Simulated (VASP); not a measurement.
**A slab model of a single sheet of TiBr2**

Wanted: how a single sheet of TiBr2 relaxes, and what it costs to take an electron out.

Main program and level: VASP 6.6.1; PBEsol, no spin polarisation; plane waves and PAW (Br, Ti).

## Step 1: The structure

The cell holds 3 atoms: 2 Br and 1 Ti. Cell: a = 3.629 Å, b = 3.629 Å, c = 18.246 Å, α = 90.0°, β = 90.0°, γ = 120.0°. It derives from TiBr2. 1 sheet cut from a layered arrangement of the crystal. Vacuum lies along c.

Structure file:

```cif
data_structure
_symmetry_space_group_name_H-M 'P 1'
_symmetry_Int_Tables_number 1
_cell_length_a 3.6290
_cell_length_b 3.6290
_cell_length_c 18.2460
_cell_angle_alpha 90.000
_cell_angle_beta 90.000
_cell_angle_gamma 120.000
_cell_volume 208.10
loop_
_atom_site_label
_atom_site_type_symbol
_atom_site_fract_x
_atom_site_fract_y
_atom_site_fract_z
_atom_site_occupancy
Br1 Br 0.33333 0.66667 0.58895 1
Br2 Br 0.66667 0.33333 0.41105 1
Ti3 Ti 0.00000 0.00000 0.50000 1
```

## Step 2: Surface relaxation

All atoms relax at the fixed cell.

INCAR

```
SYSTEM = TiBr2
PREC = Normal
ENCUT = 300
EDIFF = 1E-05
NELM = 120
ISMEAR = 0
SIGMA = 0.05
LREAL = .FALSE.
ALGO = Fast
GGA = PS
NBANDS = 15
LASPH = .TRUE.
LORBIT = 11
LWAVE = .FALSE.
LCHARG = .FALSE.
KPAR = 2
IBRION = 2
NSW = 40
ISIF = 2
EDIFFG = -0.03
POTIM = 0.4
MAXMIX = 40
IDIPOL = 3
LDIPOL = .TRUE.
DIPOL = 0.5 0.5 0.5
```

POSCAR

```
TiBr2
1.0
    3.6290000000      0.0000000000      0.0000000000
   -1.8145000000      3.1428061900      0.0000000000
    0.0000000000      0.0000000000     18.2460000000
Br Ti
2 1
Direct
    0.3333333330      0.6666666670      0.5889510030
    0.6666666670      0.3333333330      0.4110489970
    0.0000000000      0.0000000000      0.5000000000
```

KPOINTS

```
Automatic mesh
0
Gamma
9 9 1
0 0 0
```

PAW data sets: Br and Ti (PBE family, release 64).

Command:

```
$ mpirun -np 2 vasp_std
```

Output:

```text
[banner, memory and clock lines left out]
running    2 mpi-ranks, on    1 nodes
 distrk:  each k-point on    1 cores,    2 groups
 distr:  one band on    1 cores,    1 groups

 POSCAR found type information on POSCAR BrTi
 POSCAR found :  2 types and       3 ions
|                                                                             |
|               ----> ADVICE to this user running VASP <----                  |
|                                                                             |
|     You enforced a specific xc type in the INCAR file but a different       |
|     [... a line on the potential file left out ...]
|     I HOPE YOU KNOW WHAT YOU ARE DOING!                                     |
|                                                                             |

 LDA part: xc-table for (Slater+PW92), standard interpolation
 POSCAR, INCAR and KPOINTS ok, starting setup
 FFT: planning ... GRIDC
 FFT: planning ... GRID_SOFT
 FFT: planning ... GRID
 WAVECAR not read
 entering main loop
       N       E                     dE             d eps       ncg     rms          rms(c)
DAV:   1     0.119782752739E+03    0.11978E+03   -0.45872E+03   360   0.575E+02
DAV:   2     0.108934836207E+01   -0.11869E+03   -0.11347E+03   525   0.156E+02
DAV:   3    -0.158236895748E+02   -0.16913E+02   -0.16697E+02   515   0.682E+01
DAV:   4    -0.162477416915E+02   -0.42405E+00   -0.42363E+00   451   0.120E+01
DAV:   5    -0.162543370272E+02   -0.65953E-02   -0.65946E-02   493   0.144E+00    0.110E+01
RMM:   6    -0.151316041153E+02    0.11227E+01   -0.42544E+00   360   0.111E+01    0.415E+00
RMM:   7    -0.150853667173E+02    0.46237E-01   -0.67347E-01   360   0.403E+00    0.229E+00
RMM:   8    -0.150912533625E+02   -0.58866E-02   -0.37612E-01   370   0.277E+00    0.421E-01
RMM:   9    -0.150920284116E+02   -0.77505E-03   -0.70257E-02   360   0.170E+00    0.583E-01
RMM:  10    -0.150877206393E+02    0.43078E-02   -0.14147E-02   360   0.759E-01    0.775E-02
RMM:  11    -0.150881200628E+02   -0.39942E-03   -0.25949E-03   371   0.259E-01    0.109E-01
RMM:  12    -0.150883239939E+02   -0.20393E-03   -0.13909E-03   360   0.253E-01    0.634E-02
RMM:  13    -0.150884945059E+02   -0.17051E-03   -0.52453E-04   348   0.862E-02    0.704E-02
RMM:  14    -0.150885233577E+02   -0.28852E-04   -0.84875E-05   312   0.549E-02    0.485E-02
RMM:  15    -0.150886166218E+02   -0.93264E-04   -0.27512E-04   362   0.919E-02    0.177E-02
RMM:  16    -0.150886453076E+02   -0.28686E-04   -0.43083E-05   284   0.319E-02    0.161E-02
RMM:  17    -0.150886580605E+02   -0.12753E-04   -0.58878E-06   222   0.132E-02    0.177E-02
RMM:  18    -0.150887034168E+02   -0.45356E-04   -0.74504E-05   336   0.528E-02    0.125E-02
RMM:  19    -0.150887006609E+02    0.27559E-05   -0.56070E-06   233   0.179E-02
   1 F= -.15088701E+02 E0= -.15086804E+02  d E =-.150887E+02
 curvature:   0.00 expect dE= 0.000E+00 dE for cont linesearch  0.000E+00
 trial: gam= 0.00000 g(F)=  0.837E-02 g(S)=  0.000E+00 ort = 0.000E+00 (trialstep = 0.100E+01)
 search vector abs. value=  0.837E-02
 bond charge predicted
       N       E                     dE             d eps       ncg     rms          rms(c)
DAV:   1    -0.150944034556E+02   -0.57000E-02   -0.44751E-01   465   0.356E+00    0.371E-01
RMM:   2    -0.151012669674E+02   -0.68635E-02   -0.27252E-02   360   0.111E+00    0.620E-01
RMM:   3    -0.150966932116E+02    0.45738E-02   -0.10497E-02   360   0.763E-01    0.204E-01
RMM:   4    -0.150961280369E+02    0.56517E-03   -0.35058E-03   361   0.334E-01    0.110E-01
RMM:   5    -0.150961097496E+02    0.18287E-04   -0.99591E-04   360   0.141E-01    0.100E-01
RMM:   6    -0.150962900526E+02   -0.18030E-03   -0.90139E-04   374   0.139E-01    0.133E-01
RMM:   7    -0.150961212451E+02    0.16881E-03   -0.11437E-04   315   0.603E-02    0.780E-02
RMM:   8    -0.150960637405E+02    0.57505E-04   -0.23305E-04   361   0.639E-02    0.262E-02
RMM:   9    -0.150960668470E+02   -0.31065E-05   -0.25245E-05   244   0.288E-02
   2 F= -.15096067E+02 E0= -.15094203E+02  d E =-.736619E-02
[...]
3 F= -.15102912E+02 E0= -.15100951E+02  d E =-.142118E-01
[...]
4 F= -.15102539E+02 E0= -.15099990E+02  d E =-.138384E-01
 curvature:   0.21 expect dE= 0.342E-03 dE for cont linesearch  0.342E-03
 ZBRENT: bracketing found
 ZBRENT: interpolating
 opt :   3.7646  next Energy=   -15.104886 (dE=-0.162E-01)
 bond charge predicted
       N       E                     dE             d eps       ncg     rms          rms(c)
DAV:   1    -0.151007621555E+02    0.17685E-02   -0.11300E+00   374   0.567E+00    0.567E-01
RMM:   2    -0.151052350746E+02   -0.44729E-02   -0.57820E-02   361   0.172E+00    0.192E-01
RMM:   3    -0.151050532523E+02    0.18182E-03   -0.53752E-03   368   0.583E-01    0.674E-02
RMM:   4    -0.151050909529E+02   -0.37701E-04   -0.11354E-03   363   0.226E-01    0.425E-02
RMM:   5    -0.151051117197E+02   -0.20767E-04   -0.15630E-04   365   0.906E-02    0.320E-02
RMM:   6    -0.151051119784E+02   -0.25870E-06   -0.37086E-05   291   0.390E-02
   5 F= -.15105112E+02 E0= -.15102918E+02  d E =-.164113E-01
 curvature:  -1.24 expect dE=-0.102E-04 dE for cont linesearch -0.102E-04
 trial: gam=-0.03041 g(F)=  0.825E-05 g(S)=  0.000E+00 ort = 0.263E-03 (trialstep = 0.155E+01)
 search vector abs. value=  0.824E-08
 reached required accuracy - stopping structural energy minimisation
```

The job ended after 20 s (2 MPI ranks of AMD EPYC 7R43, shared host; peak memory 0.28 GiB; 38 s of CPU time).

The logs omit lines about the potential files and the build; timing stands in the text.

From OUTCAR (step 2):

```text
ion  position               nearest neighbor table
   1  0.333  0.667  0.589-   3 2.65   3 2.65   3 2.65
   2  0.667  0.333  0.411-   3 2.65   3 2.65   3 2.65
   3  0.000  0.000  0.500-   1 2.65   2 2.65   1 2.65   2 2.65   2 2.65   1 2.65

  LATTYP: Found a hexagonal cell.
 ALAT       =     3.6290000000
 C/A-ratio  =     5.0278313585

 Subroutine GETGRP returns: Found 12 space group operations
 (whereof 12 operations were pure point group operations)

The static configuration has the point symmetry D_3d.

 Found     12 irreducible k-points:

   k-points           NKPTS =     12   k-points in BZ     NKDIM =     12   number of bands    NBANDS=     15

   dimension x,y,z NGX =    16 NGY =   16 NGZ =   80
   dimension x,y,z NGXF=    32 NGYF=   32 NGZF=  160

   ENCUT  =  300.0 eV  22.05 Ry    4.70 a.u.   5.13  5.13 25.77*2*pi/ulx,y,z

   NELECT =      18.0000    total number of electrons

 k-points in reciprocal lattice and weights: Automatic mesh
   0.00000000  0.00000000  0.00000000       0.012
   0.11111111  0.00000000  0.00000000       0.074
   0.22222222  0.00000000  0.00000000       0.074
   0.33333333  0.00000000  0.00000000       0.074
   0.44444444  0.00000000  0.00000000       0.074
   0.11111111  0.11111111  0.00000000       0.074
   0.22222222  0.11111111  0.00000000       0.148
   0.33333333  0.11111111  0.00000000       0.148
   0.44444444  0.11111111  0.00000000       0.074
   0.22222222  0.22222222  0.00000000       0.074
   0.33333333  0.22222222  0.00000000       0.148
   0.33333333  0.33333333  0.00000000       0.025

 dipolmoment           0.000000      0.000000      0.000000 electrons x Angstroem

 average (electrostatic) potential at core
       1 -68.6010       2 -68.6010       3 -31.5689

 E-fermi :  -1.0597

 k-point     1 :       0.0000    0.0000    0.0000
  band No.  band energies     occupation
    ...
      7      -4.2799      2.00000
      8      -4.2799      2.00000
      9      -1.1743      1.99880
     10      -1.1743      1.99880
     11      -1.0922      1.64153
     12       0.4152      0.00000
     13       0.4152      0.00000
     14       1.2365      0.00000
     15       2.2433      0.00000

 k-point     2 :       0.1111    0.0000    0.0000
  band No.  band energies     occupation
    ...
      5      -5.5248      2.00000
      6      -5.1733      2.00000
      7      -4.9037      2.00000
      8      -4.4580      2.00000
      9      -1.2506      2.00000
     10      -1.0075      0.13972
     11      -0.9307      0.00026
     12       0.1654      0.00000
     13       0.4020      0.00000
     14       1.6906      0.00000
    ...

 k-point     3 :       0.2222    0.0000    0.0000
  band No.  band energies     occupation
    ...
      5      -6.0340      2.00000
      6      -5.5652      2.00000
      7      -5.2105      2.00000
      8      -4.8226      2.00000
      9      -1.5026      2.00000
     10      -0.6881      0.00000
     11      -0.6246      0.00000
     12       0.1185      0.00000
     13       0.4348      0.00000
     14       2.5387      0.00000
    ...

  Total       -1.8012967     -1.8012967     -0.0329443      0.0000000      0.0000000      0.0000000
  in kB      -13.8683121    -13.8683121     -0.2536406      0.0000000      0.0000000      0.0000000
  external PRESSURE =      -9.3300883 kB  Pullay stress =       0.0000000 kB

  energy-cutoff  :      300.00
  volume of cell :      208.10
      direct lattice vectors                 reciprocal lattice vectors
     3.629000000  0.000000000  0.000000000     0.275558005  0.159093488  0.000000000
    -1.814500000  3.142806190  0.000000000     0.000000000  0.318186977  0.000000000
     0.000000000  0.000000000 18.246000000     0.000000000  0.000000000  0.054806533

 POSITION                                       TOTAL-FORCE (eV/Angst)
 -----------------------------------------------------------------------------------
     -0.00000      2.09520     10.69814        -0.000000     -0.000000     -0.010341
      1.81450      1.04760      7.54786         0.000000      0.000000      0.010341
      0.00000      0.00000      9.12300        -0.000000     -0.000000      0.000000
 -----------------------------------------------------------------------------------
    total drift:                               -0.000000     -0.000000      0.000000

  FREE ENERGIE OF THE ION-ELECTRON SYSTEM (eV)
  ---------------------------------------------------
  free  energy   TOTEN  =       -15.1051119784 eV

  energy  without entropy=      -15.1007249376  energy(sigma->0) =      -15.10291846

 reached required accuracy - stopping structural energy minimisation

 vacuum level on the upper side and lower side of the slab         2.608         2.608

 total charge
# of ion       s       p       d       tot
------------------------------------------
    1        1.602   3.229   0.039   4.870
    2        1.602   3.229   0.039   4.870
    3        0.325   0.451   2.489   3.265
--------------------------------------------------
tot          3.530   6.909   2.566  13.005

[... 3 further parts left out ...]
```

This run has no spin polarisation, although Ti can carry a moment. The PAW data sets were made with PBE, which is usual practice but a small mismatch for other functionals. The data set Ti keeps the semicore shell frozen, which is cheaper and a little less accurate. The run keeps the 12 symmetry operations of its start, so it cannot find a distortion of lower symmetry.

The steps of the relaxation:

```
step  energy less that of the first step (eV)  largest force (eV/Å)
   1                                   0.0000                0.3294
   2                                  -0.0074                0.2398
   3                                  -0.0142                0.1183
   4                                  -0.0138                0.1437
   5                                  -0.0164                0.0103
```

The atoms that moved most (Å):

```
atom     dx     dy      dz  length
 Br1  0.000  0.000  -0.048   0.048
 Br2  0.000  0.000   0.048   0.048
```

Final coordinates:

```cif
data_structure
_symmetry_space_group_name_H-M 'P 1'
_symmetry_Int_Tables_number 1
_cell_length_a 3.6290
_cell_length_b 3.6290
_cell_length_c 18.2460
_cell_angle_alpha 90.000
_cell_angle_beta 90.000
_cell_angle_gamma 120.000
_cell_volume 208.10
loop_
_atom_site_label
_atom_site_type_symbol
_atom_site_fract_x
_atom_site_fract_y
_atom_site_fract_z
_atom_site_occupancy
Br1 Br 0.33333 0.66667 0.58633 1
Br2 Br 0.66667 0.33333 0.41367 1
Ti3 Ti 0.00000 0.00000 0.50000 1
```

Numbers from this step:

```yaml
electronic_cycles: 49
electrons: 18
free_energy_toten: -15.11 eV
energy_at_zero_smearing: -15.10 eV
fermi_energy: -1.060 eV
metallic: yes
dipole_moment: 0, 0, 0 e·Å
```

The run ended after 5 ionic steps, 0.016 eV below its first step, once the forces on the free atoms met EDIFFG = -0.03.

(Continued in part 2 of 3.)

[Lines on the potential files, build, host, timing and source positions are cut from VASP's logs without a mark.]

[Logs are printed without paths, hosts, clocks, repeated set-up lines and the standing remarks that a program may print on its own settings, such as how far it seeks lower states.]

[Hosts, paths, dates, database ids (printed as entryN), source tags and the programs' standing remarks are cut or masked in the printed files.]

[Runs that stopped without an error message from VASP are left out.]

[In band tables of VASP the shares of atoms and orbitals are scaled to a sum of 1 inside the atoms' spheres.]
